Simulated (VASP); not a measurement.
# F3N in VASP: single point with PBE+D3(BJ)

Aim: the single point of F3N with PBE+D3(BJ).

Program: VASP 6.6.1. These are calculated values, not measurements. Logs are shortened: lines on timing, memory, paths and dates and some standing lists are left out, and cuts for length are marked.

## 1. The cell of the first run

The cell holds a molecule in a box, 4 atoms: a = 5.823 Å, b = 7.619 Å, c = 30.144 Å, α = 90.00°, β = 90.00°, γ = 90.00°.

## 2. Single point, PBE+D3(BJ)

Input file INCAR:

```
SYSTEM = NF3
  PREC = Accurate
  ENCUT = 520
  EDIFF = 1E-6
  ISMEAR = 0
  SIGMA = 0.05
  LREAL = .FALSE.
  LASPH = .TRUE.
  NELM = 120
  ALGO = Normal
  ISIF = 2
  LWAVE = .FALSE.
  LCHARG = .FALSE.
  LDIPOL = .TRUE.
  IDIPOL = 3
  DIPOL = 0.5 0.5 0.689
  GGA = PE
  IVDW = 12
  NBANDS = 21
  GGA_COMPAT = .FALSE.
  NELMDL = -8
```

Input file KPOINTS:

```
regular mesh
0
G
  3 2 1
  0 0 0
```

Input file POSCAR:

```
NF3
1.0
    5.8227421241      0.0000000000      0.0000000000
    0.0000000000      7.6186784802      0.0000000000
    0.0000000000      0.0000000000     30.1444040033
F N
3 1
Direct
    1.1462870587      0.5061509099      0.6731718384
    0.9802642813      0.3519711763      0.7244772575
    0.7740839783      0.5058868501      0.6788565081
    0.9615147700      0.3908712365      0.6793168332
```

Potentials or basis: VASP PAW PBE potentials, release 64 (F, N).

Launch:

```sh
$ cat potpaw_PBE.64/F/POTCAR potpaw_PBE.64/N/POTCAR > POTCAR
$ mpirun -np 1 vasp_std > vasp.out
```

OUTCAR:

```text
SYSTEM = NF3
   PREC = Accurate
   ENCUT = 520
   EDIFF = 1E-6
   ISMEAR = 0
   LREAL = .FALSE.
   LASPH = .TRUE.
   NELM = 120
   ISIF = 2
   GGA = PE
   IVDW = 12
   NELMDL = -8
 IVDW          = 12

 ion  position               nearest neighbor table
   1  0.146  0.506  0.673-   4 1.40
   2  0.980  0.352  0.724-   4 1.40
   3  0.774  0.506  0.679-   4 1.40
   4  0.962  0.391  0.679-   2 1.40   3 1.40   1 1.40

  LATTYP: Found a simple orthorhombic cell.
 ALAT       =     5.8227421241
 B/A-ratio  =     1.3084348092
 C/A-ratio  =     5.1770116830

  Lattice vectors:

 A1 = (   5.8227421241,   0.0000000000,   0.0000000000)
 A2 = (   0.0000000000,   7.6186784802,   0.0000000000)
 A3 = (   0.0000000000,   0.0000000000,  30.1444040033)

Analysis of symmetry for initial positions (statically):
=====================================================================
 Subroutine PRICEL returns:
 Original cell was already a primitive cell.

 Routine SETGRP: Setting up the symmetry group for a
 simple orthorhombic supercell.

 Subroutine GETGRP returns: Found  1 space group operations
 (whereof  1 operations were pure point group operations)
 out of a pool of  8 trial point group operations.

The static configuration has the point symmetry C_1 .

Analysis of symmetry for dynamics (positions and initial velocities):
=====================================================================
 Subroutine PRICEL returns:
 Original cell was already a primitive cell.

 Routine SETGRP: Setting up the symmetry group for a
 simple orthorhombic supercell.

 Subroutine GETGRP returns: Found  1 space group operations
 (whereof  1 operations were pure point group operations)
 out of a pool of  8 trial point group operations.

The dynamic configuration has the point symmetry C_1 .

 Subroutine INISYM returns: Found  1 space group operations
 (whereof  1 operations are pure point group operations),
 and found     1 'primitive' translations

----------------------------------------------------------------------------------------

                                     Primitive cell

  volume of cell :    1337.2540

  direct lattice vectors                    reciprocal lattice vectors
     5.822742124  0.000000000  0.000000000     0.171740389  0.000000000  0.000000000
     0.000000000  7.618678480  0.000000000     0.000000000  0.131256359  0.000000000
     0.000000000  0.000000000 30.144404003     0.000000000  0.000000000  0.033173653

  length of vectors
     5.822742124  7.618678480 30.144404003     0.171740389  0.131256359  0.033173653

  position of ions in fractional coordinates (direct lattice)
     0.146287059  0.506150910  0.673171838
     0.980264281  0.351971176  0.724477257
     0.774083978  0.505886850  0.678856508
     0.961514770  0.390871236  0.679316833

  ion indices of the primitive-cell ions
   primitive index   ion index
                 1           1
                 2           2
                 3           3
                 4           4

----------------------------------------------------------------------------------------

 KPOINTS: regular mesh

Automatic generation of k-mesh.
 Grid dimensions read from file:
 generate k-points for:    3    2    1

 Generating k-lattice:

  Cartesian coordinates                     Fractional coordinates (reciprocal lattice)
     0.057246796  0.000000000  0.000000000     0.333333333  0.000000000  0.000000000
     0.000000000  0.065628180  0.000000000     0.000000000  0.500000000  0.000000000
     0.000000000  0.000000000  0.033173653     0.000000000  0.000000000  1.000000000

  Length of vectors
     0.057246796  0.065628180  0.033173653

  Shift w.r.t. Gamma in fractional coordinates (k-lattice)
     0.000000000  0.000000000  0.000000000

 Subroutine IBZKPT returns following result:
 ===========================================

 Found      4 irreducible k-points:

 Following reciprocal coordinates:
            Coordinates               Weight
  0.000000  0.000000  0.000000      1.000000
  0.333333  0.000000  0.000000      2.000000
  0.000000  0.500000  0.000000      1.000000
  0.333333  0.500000  0.000000      2.000000
   k-points           NKPTS =      4   k-points in BZ     NKDIM =      4   number of bands    NBANDS=     21
   number of dos      NEDOS =    301   number of ions     NIONS =      4
   total plane-waves  NPLWV = 645120
   dimension x,y,z NGX =    48 NGY =   60 NGZ =  224
   dimension x,y,z NGXF=    96 NGYF=  120 NGZF=  448
   ions per type =               3   1
   NGX,Y,Z   is equivalent  to a cutoff of  13.70, 13.09, 12.35 a.u.
   NGXF,Y,Z  is equivalent  to a cutoff of  27.41, 26.19, 24.71 a.u.
 SYSTEM =  NF3
   PREC   = accura    normal or accurate (medium, high low for compatibility)
   ISTART =      0    job   : 0-new  1-cont  2-samecut
   ICHARG =      2    charge: 1-file 2-atom 10-const
   ISPIN  =      1    spin polarized calculation?
   LNONCOLLINEAR =      F non collinear calculations
   LSORBIT =      F    spin-orbit coupling
   LASPH  =      T    aspherical Exc in radial PAW
   ENCUT  =  520.0 eV  38.22 Ry    6.18 a.u.  10.83 14.17 56.05*2*pi/ulx,y,z
   NELM   =    120;   NELMIN=  2; NELMDL= -8     # of ELM steps
   EDIFF  = 0.1E-05   stopping-criterion for ELM
   LREAL  =      F    real-space projection
   EDIFFG = 0.1E-04   stopping-criterion for IOM
   NSW    =      0    number of steps for IOM
   IBRION =     -1    ionic relax: 0-MD 1-quasi-New 2-CG
   NFREE  =      0    steps in history (QN), initial steepest desc. (CG)
   ISIF   =      2    stress and relaxation
   ISYM   =      2    0-nonsym 1-usesym 2-fastsym
   POTIM  = 0.5000    time-step for ionic-motion
   TEBEG  =    0.0;   TEEND  =   0.0 temperature during run
   PSTRESS=    0.0 pullay stress
   NELECT =      26.0000    total number of electrons
   NUPDOWN=      -1.0000    fix difference up-down
   EMIN   =  10.00;   EMAX   =-10.00  energy-range for DOS
   EFERMI =   0.00;   METHOD = LEGACY
   ISMEAR =     0;   SIGMA  =   0.05  broadening in eV -4-tet -1-fermi 0-gaus
   EFERMI_NEDOS =   21; number of points for ismear=-14 and -15
   IALGO  =     38    algorithm
   IMIX   =      4    mixing-type and parameters
     AMIX     =   0.40;   BMIX     =  1.00
     AMIX_MAG =   1.60;   BMIX_MAG =  1.00
  volume/ion in A,a.u.               =     334.31      2256.06
  Fermi-wavevector in a.u.,A,eV,Ry     =   0.440211  0.831879  2.636620  0.193786
  Thomas-Fermi vector in A             =   1.414766
   LORBIT       =      0    0 simple, 1 ext, 2 COOP (PROOUT), +10 PAW based schemes
   GGA     = PE    functional components
   LHFCALC =     F    Hartree Fock is set to
   AEXX    =    0.0000 exact exchange contribution
   IVDW    =    12    specifies the selected vdW correction
   LEPSILON=     F    determine dielectric tensor
   LRPA    =     F    only Hartree local field effects (RPA)
 non-spin polarized calculation
 Gauss-broadening in eV      SIGMA  =   0.05
  energy-cutoff  :      520.00
  volume of cell :     1337.25
 maximum number of plane-waves:     36068
 NGX is ok and might be reduce to    48
   NGX = 21   NGY = 29   NGZ =113

 dipolmoment           0.000000      0.000000     -0.000000 electrons x Angstroem

 number of electron      26.0000001 magnetization

 dipolmoment           0.000000      0.000000      0.026446 electrons x Angstroem

 Free energy of the ion-electron system (eV)
  ---------------------------------------------------
  ext. energy  EPLUGINS =         0.00000000
  ---------------------------------------------------
  free energy    TOTEN  =       -15.66280688 eV

  energy without entropy =      -15.66280688  energy(sigma->0) =      -15.66280688

 E-fermi :  -8.3056     XC(G=0):  -0.6056

 val. band max:       -8.5861430722   @ k =   0.3333   0.5000   0.0000
 cond. band min:      -1.9111552303   @ k =   0.0000   0.5000   0.0000
 fundamental gap:      6.6749878418
 Fermi energy:        -8.3055891040

 k-point     1 :       0.0000    0.0000    0.0000
  band No.  band energies     occupation
      1     -34.2261      2.00000
      2     -31.0771      2.00000
      3     -31.0539      2.00000
      4     -20.5922      2.00000
      5     -15.5355      2.00000
      6     -15.5089      2.00000
[... 13 lines left out ...]
     20       0.6045      0.00000
     21       0.7066      0.00000

 k-point     2 :       0.3333    0.0000    0.0000
  band No.  band energies     occupation
      1     -34.2252      2.00000
      2     -31.0767      2.00000
      3     -31.0567      2.00000
      4     -20.5821      2.00000
      5     -15.5347      2.00000
      6     -15.5149      2.00000
[... 13 lines left out ...]
     20       1.0921      0.00000
     21       1.2028      0.00000

 k-point     3 :       0.0000    0.5000    0.0000
  band No.  band energies     occupation
      1     -34.2261      2.00000
      2     -31.0771      2.00000
      3     -31.0540      2.00000
      4     -20.5922      2.00000
      5     -15.5355      2.00000
      6     -15.5090      2.00000
[... 13 lines left out ...]
     20       0.8629      0.00000
     21       0.8962      0.00000

 k-point     4 :       0.3333    0.5000    0.0000
  band No.  band energies     occupation
      1     -34.2252      2.00000
      2     -31.0767      2.00000
      3     -31.0566      2.00000
      4     -20.5821      2.00000
      5     -15.5347      2.00000
      6     -15.5149      2.00000
[... 13 lines left out ...]
     20       1.3516      0.00000
     21       1.3892      0.00000

------------------------ aborting loop because EDIFF is reached ----------------------------------------

 vacuum level on the upper side and lower side of the slab       (xc-potential included)         0.049        -0.057

 Edisp (eV)   -0.03578

 E8    (eV) :    -0.0091

  FORCE on cell =-STRESS in cart. coord.  units (eV):
  Direction    XX          YY          ZZ          XY          YZ          ZX
  --------------------------------------------------------------------------------------
  -------------------------------------------------------------------------------------
  Total       0.36863     0.23147     0.34317    -0.02785    -0.20468    -0.01405
  in kB       0.44166     0.27733     0.41115    -0.03337    -0.24522    -0.01684
  external pressure =        0.38 kB  Pullay stress =        0.00 kB

 VOLUME and BASIS-vectors are now :
 -----------------------------------------------------------------------------
  energy-cutoff  :      520.00
  volume of cell :     1337.25
      direct lattice vectors                 reciprocal lattice vectors
     5.822742124  0.000000000  0.000000000     0.171740389  0.000000000  0.000000000
     0.000000000  7.618678480  0.000000000     0.000000000  0.131256359  0.000000000
     0.000000000  0.000000000 30.144404003     0.000000000  0.000000000  0.033173653

 POSITION                                       TOTAL-FORCE (eV/Angst)
 -----------------------------------------------------------------------------------
      0.85179      3.85620     20.29236         0.261401      0.210504     -0.077315
      5.70783      2.68156     21.83894         0.022619     -0.117708      0.366972
      4.50729      3.85419     20.46372        -0.285515      0.220421     -0.026388
      5.59865      2.97792     20.47760         0.001495     -0.313218     -0.263270
 -----------------------------------------------------------------------------------
    total drift:                                0.001410      0.000815     -0.000715

  FREE ENERGIE OF THE ION-ELECTRON SYSTEM (eV)
  ---------------------------------------------------
  free  energy   TOTEN  =       -15.6985855741 eV

  energy  without entropy=      -15.6985855741  energy(sigma->0) =      -15.69858557

 vacuum level on the upper side and lower side of the slab         0.232         0.156
```

Wall time 5.5 min (1 thread of Intel Xeon 8481C, shared host); peak memory 1.1 GiB.

Results:

```yaml
Free_energy: -15.6986 eV
Largest_force: 0.409 eV/Å
Gap_between_the_frontier_levels: 6.67 eV (least direct gap 6.68 eV)
Dispersion_energy_per_atom: -0.009 eV
```

Forces on the atoms (eV/Å):
```
F    0.261  0.211 -0.077
F    0.023 -0.118  0.367
F   -0.286  0.220 -0.026
N    0.001 -0.313 -0.263
```

Levels at points of the mesh, in eV from the valence-band top:
| k point | band 10 | band 11 | band 12 | band 13 | band 14 | band 15 | band 16 | band 17 |
| --- | --- | --- | --- | --- | --- | --- | --- | --- |
| (0.00, 0.00, 0.00) | -1.93 | -1.89 | -1.49 | -0.01 | 6.69 | 6.99 | 7.07 | 8.13 |
| (0.00, 0.50, 0.00) | -1.93 | -1.89 | -1.49 | -0.01 | 6.67 | 6.99 | 7.07 | 8.70 |
